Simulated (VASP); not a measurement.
# TiRh (P4/mmm) in VASP: a series of runs, part 2 of 2

VASP 6.6.1. Earlier steps stand in the parts before.

**4. Single point, PBE**

This run uses another cell than the first one, of 14.75 Å³/atom, 0.984 times its volume.

File INCAR:

```
PREC = Accurate
ENCUT = 520
EDIFF = 1E-7
ISMEAR = 0
SIGMA = 0.1
LREAL = F
LASPH = T
NELM = 100
ALGO = Fast
ISIF = 2
LWAVE = F
LCHARG = F
GGA = PE
NBANDS = 20
```

File KPOINTS:

```
Automatic mesh
0
Gamma
  6 6 6
```

File POSCAR:

```
TiRh
1.0
    2.9406087400      0.0000000000      0.0000000000
    0.0000000000      2.9406087400      0.0000000000
    0.0000000000      0.0000000000      3.4109714000
Ti Rh
1 1
Direct
    0.5000000000      0.5000000000      0.5000000000
    0.0000000000      0.0000000000      0.0000000000
```

Potentials or basis: VASP PAW PBE potentials, release 64 (Ti_sv, Rh_pv).

The run is started by

```
$ cat potpaw_PBE.64/Ti_sv/POTCAR potpaw_PBE.64/Rh_pv/POTCAR > POTCAR
$ mpirun -np 1 vasp_std > vasp.out
```

OUTCAR:

```text
PREC = Accurate
   ENCUT = 520
   EDIFF = 1E-7
   ISMEAR = 0
   LREAL = F
   LASPH = T
   NELM = 100
   ISIF = 2
   GGA = PE

 ion  position               nearest neighbor table
   1  0.500  0.500  0.500-   2 2.69   2 2.69   2 2.69   2 2.69   2 2.69   2 2.69   2 2.69   2 2.69

   2  0.000  0.000  0.000-   1 2.69   1 2.69   1 2.69   1 2.69   1 2.69   1 2.69   1 2.69   1 2.69

  LATTYP: Found a simple tetragonal cell.
 ALAT       =     2.9406087400
 C/A-ratio  =     1.1599541801

  Lattice vectors:

 A1 = (   2.9406087400,   0.0000000000,   0.0000000000)
 A2 = (   0.0000000000,   2.9406087400,   0.0000000000)
 A3 = (   0.0000000000,   0.0000000000,   3.4109714000)

Analysis of symmetry for initial positions (statically):
=====================================================================
 Subroutine PRICEL returns:
 Original cell was already a primitive cell.

 Routine SETGRP: Setting up the symmetry group for a
 simple tetragonal supercell.

 Subroutine GETGRP returns: Found 16 space group operations
 (whereof 16 operations were pure point group operations)
 out of a pool of 16 trial point group operations.

The static configuration has the point symmetry D_4h.

Analysis of symmetry for dynamics (positions and initial velocities):
=====================================================================
 Subroutine PRICEL returns:
 Original cell was already a primitive cell.

 Routine SETGRP: Setting up the symmetry group for a
 simple tetragonal supercell.

 Subroutine GETGRP returns: Found 16 space group operations
 (whereof 16 operations were pure point group operations)
 out of a pool of 16 trial point group operations.

The dynamic configuration has the point symmetry D_4h.

 Subroutine INISYM returns: Found 16 space group operations
 (whereof 16 operations are pure point group operations),
 and found     1 'primitive' translations

----------------------------------------------------------------------------------------

[... 111 lines left out ...]
     AMIX     =   0.40;   BMIX     =  1.00
     AMIX_MAG =   1.60;   BMIX_MAG =  1.00
  volume/ion in A,a.u.               =      14.75        99.52
  Fermi-wavevector in a.u.,A,eV,Ry     =   1.589566  3.003844 34.378113  2.526720
  Thomas-Fermi vector in A             =   2.688396
   LORBIT       =      0    0 simple, 1 ext, 2 COOP (PROOUT), +10 PAW based schemes
   GGA     = PE    functional components
   LHFCALC =     F    Hartree Fock is set to
   AEXX    =    0.0000 exact exchange contribution
   IVDW    =     0    specifies the selected vdW correction
   LEPSILON=     F    determine dielectric tensor
   LRPA    =     F    only Hartree local field effects (RPA)
 non-spin polarized calculation
 RMM-DIIS sequential band-by-band and
 Gauss-broadening in eV      SIGMA  =   0.10
  energy-cutoff  :      520.00
  volume of cell :       29.50
 maximum number of plane-waves:       821
 NGX is ok and might be reduce to    24
   NGX = 11   NGY = 11   NGZ = 13

 number of electron      27.0000005 magnetization

 Free energy of the ion-electron system (eV)
  ---------------------------------------------------
  ext. energy  EPLUGINS =         0.00000000
  ---------------------------------------------------
  free energy    TOTEN  =       -16.54081782 eV

  energy without entropy =      -16.52595840  energy(sigma->0) =      -16.53338811

 E-fermi :  10.8862     XC(G=0): -12.9404

 val. band max:       10.8651467524   @ k =   0.5000   0.1667   0.3333
 cond. band min:      10.8876690630   @ k =   0.3333   0.3333   0.3333
 fundamental gap:      0.0225223106
 Fermi energy:        10.8861840936

 k-point     1 :       0.0000    0.0000    0.0000
  band No.  band energies     occupation
      1     -46.5130      2.00000
      2     -35.8802      2.00000
      3     -35.8361      2.00000
      4     -35.8361      2.00000
      5     -22.7056      2.00000
      6     -22.5781      2.00000
[... 541 lines left out ...]
     19      14.1859      0.00000
     20      19.8541      0.00000

 [... further k-points ...]

------------------------ aborting loop because EDIFF is reached ----------------------------------------

  FORCE on cell =-STRESS in cart. coord.  units (eV):
  Direction    XX          YY          ZZ          XY          YZ          ZX
  --------------------------------------------------------------------------------------
  -------------------------------------------------------------------------------------
  Total        0.4993886      0.4993886      0.7330586      0.0000000     -0.0000000     -0.0000000
  in kB       27.1266797     27.1266797     39.8195822      0.0000000     -0.0000000     -0.0000000
  external PRESSURE =      31.3576472 kB  Pullay stress =       0.0000000 kB

 VOLUME and BASIS-vectors are now :
 -----------------------------------------------------------------------------
  energy-cutoff  :      520.00
  volume of cell :       29.50
      direct lattice vectors                 reciprocal lattice vectors
     2.940608740  0.000000000  0.000000000     0.340065642  0.000000000  0.000000000
     0.000000000  2.940608740  0.000000000     0.000000000  0.340065642  0.000000000
     0.000000000  0.000000000  3.410971400     0.000000000  0.000000000  0.293171617

 POSITION                                       TOTAL-FORCE (eV/Angst)
 -----------------------------------------------------------------------------------
      1.47030      1.47030      1.70549         0.000000      0.000000      0.000000
      0.00000      0.00000      0.00000         0.000000      0.000000      0.000000
 -----------------------------------------------------------------------------------
    total drift:                                0.000000      0.000000     -0.000000

  FREE ENERGIE OF THE ION-ELECTRON SYSTEM (eV)
  ---------------------------------------------------
  free  energy   TOTEN  =       -16.5408178210 eV

  energy  without entropy=      -16.5259584008  energy(sigma->0) =      -16.53338811
```

OSZICAR:

```text
N       E                     dE             d eps       ncg     rms          rms(c)
DAV:   1     0.309209626315E+03    0.30921E+03   -0.15006E+04  1600   0.161E+03
DAV:   2     0.101001294496E+01   -0.30820E+03   -0.29953E+03  1652   0.483E+02
DAV:   3    -0.179613723603E+02   -0.18971E+02   -0.18627E+02  2716   0.111E+02
[... 25 lines left out ...]
RMM:  29    -0.165408173106E+02   -0.21804E-06   -0.24016E-06  1314   0.518E-03    0.182E-03
RMM:  30    -0.165408175082E+02   -0.19762E-06   -0.21982E-06  1312   0.476E-03    0.148E-03
RMM:  31    -0.165408176314E+02   -0.12317E-06   -0.13738E-06  1297   0.435E-03    0.128E-03
RMM:  32    -0.165408177472E+02   -0.11576E-06   -0.12677E-06  1221   0.399E-03    0.116E-03
RMM:  33    -0.165408178210E+02   -0.73825E-07   -0.80583E-07  1365   0.378E-03
   1 F= -.16540818E+02 E0= -.16533388E+02  d E =-.148594E-01
```

stdout:

```text
POSCAR found type information on POSCAR TiRh
 POSCAR found :  2 types and       2 ions
 scaLAPACK will be used
[... 18 lines left out ...]
 num prob  num prob  num prob  num prob  num prob  num prob  num prob  num prob WARNING in EDDRMM: call to ZHEGV failed, returncode =   6  3      9
 num prob  num prob  num prob  num prob RMM:  29    -0.165408173106E+02   -0.21804E-06   -0.24016E-06  1314   0.518E-03    0.182E-03
 num prob  num prob  num prob  num prob  num prob  num prob RMM:  30    -0.165408175082E+02   -0.19762E-06   -0.21982E-06  1312   0.476E-03    0.148E-03
 num prob  num prob  num prob RMM:  31    -0.165408176314E+02   -0.12317E-06   -0.13738E-06  1297   0.435E-03    0.128E-03
 num prob  num prob  num prob  num prob  num prob  num prob  num prob RMM:  33    -0.165408178210E+02   -0.73825E-07   -0.80583E-07  1365   0.378E-03
```

Run time: 32 s. Hardware: 1 thread of Intel Xeon Platinum 8488C (Sapphire Rapids), shared host; peak memory 0.15 GiB.

What came out:

```yaml
Free_energy: -16.5408 eV
Pressure: 3.1 GPa
Band_gap_on_the_k_mesh: none (metal or under the smearing width)
```

Stress tensor (GPa, compression positive):
```
2.71 0.00 0.00
0.00 2.71 0.00
0.00 0.00 3.98
```

**5. Overview**

```tsv
task	cell	cutoff (eV)	gap on the mesh (eV)	pressure (GPa)
single point	P4/mmm, 14.99 Å³/atom	520	none	-0.1
relaxation of cell and atoms	relaxed	600	none	-0.1
single point	P4/mmm, 14.75 Å³/atom	520	none	3.1
```

Alike in all rows: level PBE; potentials or basis VASP PAW PBE potentials, release 64 (Ti_sv, Rh_pv); no spin polarisation; k mesh 6 × 6 × 6; smearing gaussian 0.1 eV.

Total energies depend on the potentials used, so only differences within one code and one set of settings carry meaning.
